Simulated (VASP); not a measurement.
# TlGeBr3 (P1) in VASP: a series of runs, part 2 of 2

VASP 6.6.1. The steps go on from the part before.

### Step 3. Single point, PBEsol

File INCAR:

```
SYSTEM = TlGeBr3
PREC     = Accurate       ! precision mode
ENCUT    = 410            ! plane-wave cutoff, eV
EDIFF    = 1E-6           ! SCF threshold, eV
ISMEAR   = -1             ! smearing method
SIGMA    = 0.052          ! smearing width, eV
LREAL    = .False.        ! projectors in reciprocal space
LASPH    = .True.         ! aspherical terms in the spheres
NELM     = 120            ! most SCF steps
ALGO     = Normal         ! electronic algorithm
ISIF     = 2              ! what is computed and relaxed
LWAVE    = .False.        ! write WAVECAR
LCHARG   = .True.         ! write CHGCAR
GGA      = PS             ! functional
LELF     = .True.         ! ELF
LVHAR    = .True.       
NBANDS   = 32             ! bands
GGA_COMPAT= .False.
```

File KPOINTS:

```
Automatic mesh
0
Gamma
  2 2 2
  0 0 0
```

File POSCAR:

```
TlGeBr3
1.0
    4.1118149515     -3.7816078440     -0.1745423783
    4.1118149515      3.7816078440     -0.1745423783
   -0.3709142454      0.0000000000      5.5708576718
Tl Ge Br
1 1 3
Direct
    0.0699949203      0.0683310778     -0.0797680137
    0.5150421152      0.5106450437      0.4735374751
    0.4744970526      0.9694642933      0.5118537603
    0.4739010407      0.4739092383      1.0209866048
    0.9692838065      0.4806548750      0.5121090708
```

Potentials or basis: VASP PAW PBE potentials, release 64 (Tl_d, Ge_d, Br).

On the command line:

```sh
cat potpaw_PBE.64/Tl_d/POTCAR potpaw_PBE.64/Ge_d/POTCAR potpaw_PBE.64/Br/POTCAR > POTCAR
mpirun -np 1 vasp_std > vasp.out
```

OUTCAR:

```text
SYSTEM = TlGeBr3
   PREC = Accurate
   ENCUT = 410
   EDIFF = 1E-6
   ISMEAR = -1
   LREAL = .False.
   LASPH = .True.
   NELM = 120
   ISIF = 2
   GGA = PS

 ion  position               nearest neighbor table
   1  0.070  0.068  0.920-   4 3.32   3 3.32   5 3.35
   2  0.515  0.511  0.474-   4 2.51   5 2.52   3 2.55
   3  0.474  0.969  0.512-   2 2.55   1 3.32
   4  0.474  0.474  0.021-   2 2.51   1 3.32
   5  0.969  0.481  0.512-   2 2.52   1 3.35

  LATTYP: Found a base centered monoclinic cell.
 ALAT       =     8.2310357154
 B/A-ratio  =     0.9188656142
 C/A-ratio  =     0.6783097733
 COS(beta)  =    -0.1086914109

  Lattice vectors:

 A1 = (   4.1118149515,  -3.7816078440,  -0.1745423783)
 A2 = (   4.1118149515,   3.7816078440,  -0.1745423783)
 A3 = (  -0.3709142454,   0.0000000000,   5.5708576718)

Analysis of symmetry for initial positions (statically):
=====================================================================
 Subroutine PRICEL returns:
 Original cell was already a primitive cell.

 Routine SETGRP: Setting up the symmetry group for a
[... 158 lines left out ...]

 val. band max:        1.9560065211   @ k =   0.5000   0.5000   0.5000
 cond. band min:       2.8101098049   @ k =   0.5000   0.5000   0.5000
 fundamental gap:      0.8541032838
 Fermi energy:         2.3826531858

 k-point     1 :       0.0000    0.0000    0.0000
  band No.  band energies     occupation
      1     -23.0641      2.00000
      2     -23.0620      2.00000
      3     -23.0410      2.00000
      4     -23.0394      2.00000
      5     -23.0279      2.00000
      6     -13.7130      2.00000
[... 269 lines left out ...]
     31       8.3042      0.00000
     32       9.1904      0.00000

------------------------ aborting loop because EDIFF is reached ----------------------------------------

  FORCE on cell =-STRESS in cart. coord.  units (eV):
  Direction    XX          YY          ZZ          XY          YZ          ZX
  --------------------------------------------------------------------------------------
  -------------------------------------------------------------------------------------
  Total        1.3804118      1.0955702      1.2940618     -0.1360942      0.0262220     -0.2510500
  in kB       12.8022507     10.1605651     12.0014212     -1.2621679      0.2431884     -2.3282948
  external PRESSURE =      11.6547456 kB  Pullay stress =       0.0000000 kB

 VOLUME and BASIS-vectors are now :
 -----------------------------------------------------------------------------
  energy-cutoff  :      410.00
  volume of cell :      172.76
      direct lattice vectors                 reciprocal lattice vectors
     4.111814952 -3.781607844 -0.174542378     0.121945458 -0.132218892  0.008119272
     4.111814952  3.781607844 -0.174542378     0.121945458  0.132218892  0.008119272
    -0.370914245  0.000000000  5.570857672     0.007641427  0.000000000  0.180014348

 POSITION                                       TOTAL-FORCE (eV/Angst)
 -----------------------------------------------------------------------------------
      0.22744     -0.00629      5.10234         0.146794     -0.007474     -0.109906
      4.04179     -0.01663      2.45898         0.517973      0.023108     -0.266602
      5.74745      1.87177      2.59943        -0.252012      0.041656      0.164070
      3.88944      0.00003     -0.04852        -0.248714      0.010942      0.043314
      5.77193     -1.84780      2.59981        -0.164042     -0.068232      0.169124
 -----------------------------------------------------------------------------------
    total drift:                               -0.000656      0.002367      0.001805

  FREE ENERGIE OF THE ION-ELECTRON SYSTEM (eV)
  ---------------------------------------------------
  free  energy   TOTEN  =       -15.6277731588 eV

  energy  without entropy=      -15.6277074484  energy(sigma->0) =      -15.62774030
```

stdout:

```text
POSCAR found type information on POSCAR TlGeBr
 POSCAR found :  3 types and       5 ions
 scaLAPACK will be used
 -----------------------------------------------------------------------------
|                                                                             |
|                                                                             |
|     You enforced a specific xc type in the INCAR file but a different       |
|     I HOPE YOU KNOW WHAT YOU ARE DOING!                                     |
|                                                                             |
 -----------------------------------------------------------------------------

 LDA part: xc-table for (Slater+PW92), standard interpolation
 POSCAR, INCAR and KPOINTS ok, starting setup
 FFT: planning ... GRIDC
 FFT: planning ... GRID_SOFT
 FFT: planning ... GRID
 WAVECAR not read
 entering main loop
```

Wall time 44 s (1 thread of Intel Xeon 8481C, shared host); peak memory 0.25 GiB.

What came out:

- Free energy: -15.6278 eV
- Pressure: 1.2 GPa
- Largest force: 0.583 eV/Å
- Band gap on the k mesh: 0.85 eV

Forces on the atoms (eV/Å):
```
Tl   0.147 -0.007 -0.110
Ge   0.518  0.023 -0.267
Br  -0.252  0.042  0.164
Br  -0.249  0.011  0.043
Br  -0.164 -0.068  0.169
```

Caveat: the k points lie up to 0.57 Å⁻¹ apart; the atoms stand as in a frame of molecular dynamics; the PAW data sets were made with another functional, which shifts forces and pressure a little; spin-orbit coupling is left out, which moves the levels of the heavy elements. A k mesh can miss the band edges.
